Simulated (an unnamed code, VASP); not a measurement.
# Si2Ni in two plane-wave programs, part 2 of 2

One calculation is typed for both programs; each brings its own data sets. How far apart do they land? The cell is taken from a series of runs on this material, whose earlier steps may have relaxed, scaled, displaced or heated it; both programs get it as it stands.

VASP 6.6.1 and the unnamed code.

So far: The starting structure; VASP: zone-centre phonons, PBEsol.

## Step 3: unnamed code: zone-centre phonons, PBEsol

Level of this step: the unnamed code beside VASP: Kohn-Sham DFT, plane waves, PBEsol (unnamed code).

The unnamed code runs on its PAW soft_1 files.

The same cell, functional, mesh and smearing now go to the unnamed code, which takes its cutoff from its data sets.

The input, input.yaml:

```yaml
crystal:
  lattice:
    - [0.0, 2.6139498867, 2.809494165]
    - [2.6139498867, 0.0, 2.809494165]
    - [2.6139498867, 2.6139498867, 0.0]
  atoms:
    - { symbol: Si, position: [0.25, 0.25, 0.25] }
    - { symbol: Si, position: [0.75, 0.75, 0.75] }
    - { symbol: Ni, position: [0.0, 0.0, 0.0] }
kpoints:
  mp_grid: { grid: [16, 16, 16] }
hamiltonian:
  xc: pbesol
  pseudopotentials: { kind: paw, paw: { folder: soft_1 }, xc_functional: pbe }
scf:
  occupations: { method: methfessel_paxton, width: 0.2 }
output:
  eigenvalues: true
phonons:
  method: dfpt
```

Command:

```console
dft run input.yaml --threads 4 --pin off --max-ram 10240MiB --backend cpu --events-out ev --progress --plain --runs-dir out
```

Numbers of over 12 decimals in the logs are rounded to 6 here.

The log of the run:

```text
zone centre: on kpoints.mp_grid the ground state, and the responses unless they are solved on pairs of k-points, stand on 621 of the mesh's 4096 k-points, reduced under 4 symmetry operations, with k and −k counted as one. Each operation leaves every solved displacement unchanged or reverses it
Engine: dft, x86_64-unknown-linux-gnu
Pseudopotentials: kind: paw
Pseudopotential: Si, paw, valence charge 4, recommended cutoff 420 eV (normal), soft_1/Si.paw
Pseudopotential: Ni, paw, valence charge 18, recommended cutoff 420 eV (normal), soft_1/Ni.paw
Functional definition: PBEsol
  exchange = pbesol_x
  correlation = pbesol_c
Crystal: 3 atoms, lattice volume = 38.393 Å³
Basis set: ecut = 420 eV, 757 PW (Γ), exchange–correlation on 54×54×54 points (8 copies of the dense FFT grid, shifted against one another)
Bands: 17, of which v1, the nominal top of the filled ones, is band 13 counted from 1 (12 counted from 0)
Symmetry: 16 space group operations
k-points: 621 of 4096 (irreducible under 4 space group operations, time reversal used)
Non-local potential: Si, projectors of the file, l = 0: 2, l = 1: 2, l = 2: 1
Non-local potential: Ni, projectors of the file, l = 0: 3, l = 1: 2, l = 2: 3, l = 3: 1
PAW form: soft (Blöchl's): semilocal exchange-correlation on the pseudo side does not see the compensation charge
PAW frozen core: Si, regenerated for the run's functional, and the local potential with it (the file was generated under x = pbe(κ = 0.804, μ = 0.219515), c = pbe(β = 0.066725))
PAW frozen core: Ni, regenerated for the run's functional, and the local potential with it (the file was generated under x = pbe(κ = 0.804, μ = 0.219515), c = pbe(β = 0.066725))
PAW one-centre angular grid: Si, 110 points (default); XC on 64 Gauss nodes
PAW one-centre angular grid: Ni, 590 points (default); XC on 64 Gauss nodes
Initial density: superposition of atomic densities (chi_scale 0.1, normalization cell, long waves kept (reshape's long-wave potential 0.00 eV rms))
Initial wavefunctions: pseudopotential atomic-orbital guess
Functional: x = pbesol(κ = 0.804, μ = 0.123457), c = pbesol(β = 0.046)
SCF iter   1: F=—  HF=-7050.122302 eV  |F-HF|=—  |Δ(HF+E_count)|=         —  Δρ=8.20e-2  dr2=3.48e0  ethr=3.10e-3  ⟨swp⟩=5.3  Hψ=53947  notcnv=0
preconditioner: auto → Kerker (q_TF=auto, 2.557 Å⁻¹)  [metal: Δε(μ)=0.018 eV  Ē_g=8.992 eV  σ=0.200 eV  W_gap=0.08  n_scr=14 (ndim 8)  ℏωp=25.4 eV  f_vac=0.000  D(μ)=0.70/eV (n_scr^D=0)]
SCF iter   2: F=—  HF=-7049.632897 eV  |F-HF|=—  |Δ(HF+E_count)|=   4.89e-1  S|Δr|=    0.00e0  Δρ=3.94e-2  dr2=1.04e0  ethr=3.10e-3  ⟨swp⟩=2.0  Hψ=17839  notcnv=0  defer=11
SCF iter   3: F=—  HF=-7049.326181 eV  |F-HF|=—  |Δ(HF+E_count)|=   3.07e-1  S|Δr|=    0.00e0  Δρ=2.31e-2  dr2=2.13e-1  ethr=3.10e-3  ⟨swp⟩=2.8  Hψ=20277  notcnv=0  defer=11
SCF iter   4: F=—  HF=-7049.293060 eV  |F-HF|=—  |Δ(HF+E_count)|=   3.31e-2  S|Δr|=    0.00e0  Δρ=9.21e-3  dr2=2.43e-2  ethr=8.20e-4  ⟨swp⟩=2.0  Hψ=17465  notcnv=0  defer=10
SCF iter   5: F=—  HF=-7049.292703 eV  |F-HF|=—  |Δ(HF+E_count)|=   3.57e-4  S|Δr|=    0.00e0  Δρ=4.17e-3  dr2=6.12e-3  ethr=9.35e-5  ⟨swp⟩=2.1  Hψ=15407  notcnv=0  defer=9
SCF iter   6: F=—  HF=-7049.292426 eV  |F-HF|=—  |Δ(HF+E_count)|=   2.76e-4  S|Δr|=    0.00e0  Δρ=2.04e-3  dr2=1.52e-3  ethr=2.35e-5  ⟨swp⟩=1.0  Hψ=10558  notcnv=0  defer=8
SCF iter   7: F=—  HF=-7049.292303 eV  |F-HF|=—  |Δ(HF+E_count)|=   1.23e-4  S|Δr|=    0.00e0  Δρ=2.40e-4  dr2=2.67e-5  ethr=5.84e-6  ⟨swp⟩=1.0  Hψ=10691  notcnv=0  defer=8
SCF iter   8: F=—  HF=-7049.292302 eV  |F-HF|=—  |Δ(HF+E_count)|=   5.21e-7  S|Δr|=    0.00e0  Δρ=2.53e-5  dr2=3.04e-7  ethr=1.03e-7  ⟨swp⟩=2.3  Hψ=15135  notcnv=0  defer=8
SCF iter   9: F=—  HF=-7049.292320 eV  |F-HF|=—  |Δ(HF+E_count)|=   1.82e-5  S|Δr|=    0.00e0  Δρ=5.12e-6  dr2=7.80e-9  ethr=1.17e-9  ⟨swp⟩=2.0  Hψ=15799  notcnv=0  defer=8
SCF iter  10: F=—  HF=-7049.292320 eV  |F-HF|=—  |Δ(HF+E_count)|=  5.01e-10  S|Δr|=    0.00e0  Δρ=1.02e-6  dr2=2.74e-10  ethr=3.00e-11  ⟨swp⟩=2.6  Hψ=17831  notcnv=0  defer=8
SCF iter  11: F=—  HF=-7049.292320 eV  |F-HF|=—  |Δ(HF+E_count)|=  4.09e-11  S|Δr|=    0.00e0  Δρ=3.03e-7  dr2=3.53e-11  ethr=1.05e-12  ⟨swp⟩=2.0  Hψ=15726  notcnv=0  defer=8
SCF iter  12: F=-7049.292320 eV  HF=-7049.292320 eV  |F-HF|=1.82e-12  |Δ(HF+E_count)|=  3.64e-12  S|Δr|=    0.00e0  Δρ=6.08e-8  dr2=1.07e-12  ethr=1.00e-12  ⟨swp⟩=5.7  Hψ=45877  notcnv=0
SCF 1 converged in 12 iterations: F = -7049.292320 eV  dr2 = 1.07e-12
  greatest PAW one-centre occupation: 1.000 electrons in one spin orbital (limit 2), on the Ni atom at site 2 (counted from 0), in its partial waves of l = 1
DFPT response loops at Γ: preconditioner auto → Kerker (q_TF=auto, 2.557 Å⁻¹) (partly filled bands, converged f_vac=0.000); β = 1.00, the filter's whole step (`scf.mixing.beta` (0.50) is not read by the response loops under this deck's `scf.mixing.preconditioner`; to damp them name `kerker` or `kerker_dos`, under which they read `scf.mixing.beta`, and type it under 1.00, their step now; both keys bind the ground state too); Broyden in place of MSR1
SCF converged after 12 iterations
Stability not checked: this state was not tested for a lower state beside it, because cold or Methfessel-Paxton smearing, or corrected tetrahedra, fill the levels in a way that the test cannot read (fill_not_monotonic; see scf.lower_state_search)
Free energy (F): -7049.292320 eV
Harris-Foulkes:  -7049.292320 eV  (|F-HF|=1.82e-12)
Internal energy: -7049.292440 eV  (E = F + TS)
E sigma→0 (E₀):  -7049.292350 eV
Entropy (-TS):   0.000120 eV (0.040 meV/atom)
Fermi energy:    13.613059 eV
--- Per-component energies (eV) ---
  E_band       = -338.013424
  E_kinetic    = 431.478005
  E_local      = -4167.011261  (includes V_loc(G=0)·N_el)
  E_nonlocal   = -75.210868
  E_hartree    = 2157.717878
  E_xc         = -229.108245
  E_vxc        = -247.833447  (∫ρ·V_xc dr)
  E_paw        = -2614.371475  (= ΣΔE_a)
  E_vpaw       = -594.872562  (= ΣTr[D̂ρ^β])
  E_aug_tail   = 0.000887  (compensation charges beyond the density's cutoff)
  E_ewald      = -2553.047772
  E_core_change = 0.260411  (= ΣΔE_core)
  E_smearing   = 0.000120  (= −TS)
  E_closure    = 0.000000  (closes the sum)
  Σ components = -7049.292320   (vs F -7049.292320, Δ=0.00e0)
--- Band table (eV; the first three rows and the last of 621) ---
  k-point 0: bands = [... 9 lower, 10.0544, 13.5837, 15.0663, 15.0663, 15.1586, 15.9986, 16.0556, 16.0556]
  k-point 1: bands = [... 9 lower, 10.0418, 13.4455, 14.3676, 14.8354, 15.1662, 15.8563, 16.3254, 16.9141]
  k-point 2: bands = [... 9 lower, 10.0088, 12.6993, 14.2344, 14.4223, 14.5247, 15.9963, 16.7619, 17.3201]
  k-point 620: bands = [... 9 lower, 9.8067, 9.8067, 9.8500, 10.3990, 13.6007, 15.1511, 21.2684, 22.3820]
--- Phonons (Γ-DFPT): 4 representative perturbations + reference, on 621 of 4096 k-points (Σ response iterations 12) ---
  k mesh reduced under 4 symmetry operations, with k and −k counted as one. Each operation leaves every solved displacement unchanged or reverses it
  ASR residual: 3.434e-5 → 0.000e0 eV/Å²; symmetrization residual: 1.228e-6 eV/Å²
  ASR residual per site (eV/Å²): 5.18e-6 5.18e-6 3.43e-5
  Γ frequencies (cm⁻¹): 0.00 0.00 0.00 302.49 317.04 317.04 328.41 367.72 367.72
  non-analytic LO–TO correction: not included (Born effective charges unavailable; polar crystals: no LO–TO splitting at Γ)
```

Run time: 2.6 min. Hardware: 4 threads of Intel Xeon at 2.50GHz (Skylake/Cascade Lake), shared host; peak memory 1.4 GiB.

## Step 4: Differences

Known differences besides the potentials themselves: the data sets hold 26 valence electrons in the unnamed code (on its PAW soft_1 files) and 18 in VASP; the cutoff is 420 eV in the unnamed code and 600 eV in VASP; the unnamed code makes its cores anew for this functional, VASP keeps those of its PBE data sets. Total energies have different zeros and are not compared.

The two programs side by side:

```
                  quantity  unnamed  VASP  difference
     optical mode 1 (cm⁻¹)   302.5  302.2     +0.10 %
optical mode 2 to 3 (cm⁻¹)   317.0  317.8     -0.23 %
     optical mode 4 (cm⁻¹)   328.4  329.6     -0.36 %
optical mode 5 to 6 (cm⁻¹)   367.7  368.1     -0.10 %
```

Modes are paired by rising frequency, not by their patterns, so a pair may set unlike modes beside each other; they are those without the splitting of longitudinal modes.

## Step 5: Summary of results

```json
{"r.m.s. difference of the optical zone-centre modes, each program's sorted by frequency (zone-centre phonons, PBEsol)": "0.69 cm⁻¹"}
```

**Reading.** The r.m.s. difference of the optical zone-centre modes, each program's sorted by frequency is 0.69 cm⁻¹ (zone-centre phonons, PBEsol). The data sets hold unlike numbers of valence electrons (26 in the unnamed code and 18 in VASP), so part of the differences may come from the potentials. Such differences can come from data sets, numerical settings and the points named under the comparisons, not from the functional's error against experiment.

[Lines on the potential files, build, host, timing and source positions are cut from VASP's logs without a mark.]

[Logs are printed without paths, hosts, clocks, repeated set-up lines and the standing remarks that a program may print on its own settings, such as how far it seeks lower states.]

[Hosts, paths, dates, database ids (printed as entryN), source tags and the programs' standing remarks are cut or masked in the printed files.]

[VASP runs that did not converge can be left out without a line of their own.]
